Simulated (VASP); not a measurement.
# LuPd (Pm-3m) in VASP: vibrations by perturbation theory with PBEsol

Aim: the vibrations by perturbation theory of LuPd with PBEsol.

All numbers are computed with VASP 6.6.1; they aren't measurements. Logs are shortened: lines on timing, memory, paths and dates and some standing lists are left out, and cuts for length are marked.

## 1. The cell of the first run

Symmetry: Pm-3m, No. 221, cubic system. The conventional cell has a = 3.391 Å, b = 3.391 Å, c = 3.391 Å, α = 90.00°, β = 90.00°, γ = 90.00°. Within 3.9 Å of Lu (site symmetry m-3m) lie 8 Pd at 2.94 Å and 6 Lu at 3.39 Å. Within 3.9 Å of Pd (site symmetry m-3m) lie 8 Lu at 2.94 Å and 6 Pd at 3.39 Å.

## 2. Vibrations by perturbation theory, PBEsol

Input file INCAR:

```
  PREC = Accurate
  ENCUT = 520
  EDIFF = 1E-8
  ISMEAR = -1
  SIGMA = 0.15
  LREAL = F
  LASPH = T
  NELM = 80
  ALGO = Normal
  ISIF = 2
  LWAVE = F
  LCHARG = F
  GGA = PS
  IBRION = 8
  NSW = 1
```

Input file KPOINTS:

```
Automatic mesh
0
Gamma
  12 12 12
```

Input file POSCAR:

```
LuPd
1.0
    3.3905874105      0.0000000000      0.0000000000
    0.0000000000      3.3905874105      0.0000000000
    0.0000000000      0.0000000000      3.3905874105
Lu Pd
1 1
Direct
    0.0000000000      0.0000000000      0.0000000000
    0.5000000000      0.5000000000      0.5000000000
```

Potentials or basis: VASP PAW PBE potentials, release 64 (Lu, Pd).

Started as:

```console
cat potpaw_PBE.64/Lu/POTCAR potpaw_PBE.64/Pd/POTCAR > POTCAR
mpirun -np 1 vasp_std > vasp.out
```

OUTCAR:

```text
PREC = Accurate
   ENCUT = 520
   EDIFF = 1E-8
   ISMEAR = -1
   LREAL = F
   LASPH = T
   NELM = 80
   ISIF = 2
   GGA = PS
   IBRION = 8
   NSW = 1

 ion  position               nearest neighbor table
   1  0.000  0.000  0.000-   2 2.94   2 2.94   2 2.94   2 2.94   2 2.94   2 2.94   2 2.94   2 2.94

   2  0.500  0.500  0.500-   1 2.94   1 2.94   1 2.94   1 2.94   1 2.94   1 2.94   1 2.94   1 2.94

  LATTYP: Found a simple cubic cell.
 ALAT       =     3.3905874105

  Lattice vectors:

 A1 = (   3.3905874105,   0.0000000000,   0.0000000000)
 A2 = (   0.0000000000,   3.3905874105,   0.0000000000)
 A3 = (   0.0000000000,   0.0000000000,   3.3905874105)

Analysis of symmetry for initial positions (statically):
=====================================================================
 Subroutine PRICEL returns:
 Original cell was already a primitive cell.

 Routine SETGRP: Setting up the symmetry group for a
 simple cubic supercell.

 Subroutine GETGRP returns: Found 48 space group operations
 (whereof 48 operations were pure point group operations)
 out of a pool of 48 trial point group operations.

The static configuration has the point symmetry O_h .

Analysis of symmetry for dynamics (positions and initial velocities):
=====================================================================
 Subroutine PRICEL returns:
 Original cell was already a primitive cell.

 Routine SETGRP: Setting up the symmetry group for a
 simple cubic supercell.

 Subroutine GETGRP returns: Found 48 space group operations
 (whereof 48 operations were pure point group operations)
 out of a pool of 48 trial point group operations.

The dynamic configuration has the point symmetry O_h .

 Subroutine INISYM returns: Found 48 space group operations
 (whereof 48 operations are pure point group operations),
 and found     1 'primitive' translations

----------------------------------------------------------------------------------------

                                     Primitive cell
[... 735 lines left out ...]

 VOLUME and BASIS-vectors are now :
 -----------------------------------------------------------------------------
  energy-cutoff  :      520.00
  volume of cell :       38.98
      direct lattice vectors                 reciprocal lattice vectors
     3.390587410  0.000000000  0.000000000     0.294934145  0.000000000  0.000000000
     0.000000000  3.390587410  0.000000000     0.000000000  0.294934145  0.000000000
     0.000000000  0.000000000  3.390587410     0.000000000  0.000000000  0.294934145

 POSITION                                       TOTAL-FORCE (eV/Angst)
 -----------------------------------------------------------------------------------
      0.00000      0.00000      0.00000         0.000000      0.000000      0.000000
      1.69529      1.69529      1.69529         0.000000      0.000000      0.000000
 -----------------------------------------------------------------------------------
    total drift:                                0.000000      0.000000      0.000000

  FREE ENERGIE OF THE ION-ELECTRON SYSTEM (eV)
  ---------------------------------------------------
  free  energy   TOTEN  =       -12.7531919671 eV

  energy  without entropy=      -12.6735801077  energy(sigma->0) =      -12.71338604

[... ionic steps 2 to 3 ...]

--------------------------------------- Ionic step        4  -------------------------------------------

------------------------ aborting loop because EDIFF is reached ----------------------------------------

[... ionic steps 5 to 6 ...]

--------------------------------------- Ionic step        7  -------------------------------------------

 Free energy of the ion-electron system (eV)
  ---------------------------------------------------
  ---------------------------------------------------
  free energy    TOTEN  =        -0.25624880 eV

  energy without entropy =       -0.25624879

------------------------ aborting loop because EDIFF is reached ----------------------------------------

 INTERNAL STRAIN TENSOR  FOR ION    2  DIRECTION 1   (eV/Angst):
 -----------------------------------------------------------------------------
     0.03956  0.00000  0.00000
     0.00000  0.00121 -0.00000
    -0.00000 -0.00000  0.00121

 INTERNAL STRAIN TENSOR FOR ION    2 for displacements in x,y,z  (eV/Angst):
          X           Y           Z          XY          YZ          ZX
  --------------------------------------------------------------------------------
  x     0.00000     0.00000     0.00000     0.00000     0.00000     0.00000
  y     0.00000     0.00000     0.00000     0.00000     0.00000     0.00000
  z     0.00000     0.00000     0.00000     0.00000     0.00000     0.00000

 SECOND DERIVATIVES (NOT SYMMETRIZED)
 ------------------------------------
               1X          1Y          1Z          2X          2Y          2Z
  1X    -3.366214   -0.000000   -0.000000    3.366214    0.000000    0.000000
  1Y    -0.000000   -3.366214   -0.000000    0.000000    3.366214    0.000000
  1Z    -0.000000   -0.000000   -3.366214    0.000000    0.000000    3.366214
  2X     3.327135   -0.000000    0.000000   -3.327135    0.000000   -0.000000
  2Y    -0.000000    3.327135   -0.000000    0.000000   -3.327135    0.000000
  2Z     0.000000    0.000000    3.327135   -0.000000   -0.000000   -3.327135

 Eigenvectors and eigenvalues of the dynamical matrix
 ----------------------------------------------------

   1 f  =    3.513277 THz    22.074573 2PiTHz  117.190322 cm-1    14.529742 meV
             X         Y         Z           dx          dy          dz
      0.000000  0.000000  0.000000     0.617211   -0.000000    0.000000
      1.695294  1.695294  1.695294    -0.786797    0.000000   -0.000000
[... 21 lines left out ...]
   6 f/i=    0.009961 THz     0.062588 2PiTHz    0.332269 cm-1     0.041196 meV
             X         Y         Z           dx          dy          dz
      0.000000  0.000000  0.000000    -0.215312   -0.756381   -0.024073
      1.695294  1.695294  1.695294    -0.168904   -0.593350   -0.018884

--------------------------------------------------------------------------------------------------------

 ELASTIC MODULI CONTR FROM IONIC RELAXATION (kBar)
 Direction    XX          YY          ZZ          XY          YZ          ZX
 --------------------------------------------------------------------------------
 XX           0.0000      0.0000      0.0000      0.0000      0.0000      0.0000
 YY           0.0000      0.0000      0.0000      0.0000      0.0000      0.0000
 ZZ           0.0000      0.0000      0.0000      0.0000      0.0000      0.0000
 XY           0.0000      0.0000      0.0000      0.0000      0.0000      0.0000
 YZ           0.0000      0.0000      0.0000      0.0000      0.0000      0.0000
 ZX           0.0000      0.0000      0.0000      0.0000      0.0000      0.0000
 --------------------------------------------------------------------------------
```

stdout:

```text
POSCAR found type information on POSCAR LuPd
 POSCAR found :  2 types and       2 ions
 scaLAPACK will be used
 -----------------------------------------------------------------------------
|                                                                             |
|                                                                             |
|     You enforced a specific xc type in the INCAR file but a different       |
|     I HOPE YOU KNOW WHAT YOU ARE DOING!                                     |
|                                                                             |
 -----------------------------------------------------------------------------

 LDA part: xc-table for (Slater+PW92), standard interpolation
 POSCAR, INCAR and KPOINTS ok, starting setup
 FFT: planning ... GRIDC
 FFT: planning ... GRID_SOFT
 FFT: planning ... GRID
 WAVECAR not read
 entering main loop
 Linear response reoptimize wavefunctions to high precision
 Linear response DOF=           2
 Linear response progress:
 first order change of Fermi-energy  -0.65472E-03
 force on displaced ion       1 direction 1 :  -3.366   0.000  -0.000
 Linear response progress:
 first order change of Fermi-energy   0.66789E-03
 force on displaced ion       2 direction 1 :  -3.327   0.000   0.000
 Linear response finished
```

Run time: 20 min. Hardware: 1 thread of Oxide Virtual Turin-like, shared host; peak memory 0.44 GiB.

What came out:

```yaml
Highest_phonon_frequency_at_Γ: 117 cm⁻¹
```

Phonon frequencies in cm⁻¹ (negative: imaginary):
```tsv
q point	frequencies
(0.000, 0.000, 0.000)	0 0 0 117 117 117
```

Caveat: spin-orbit coupling is left out, which moves the levels of the heavy elements.
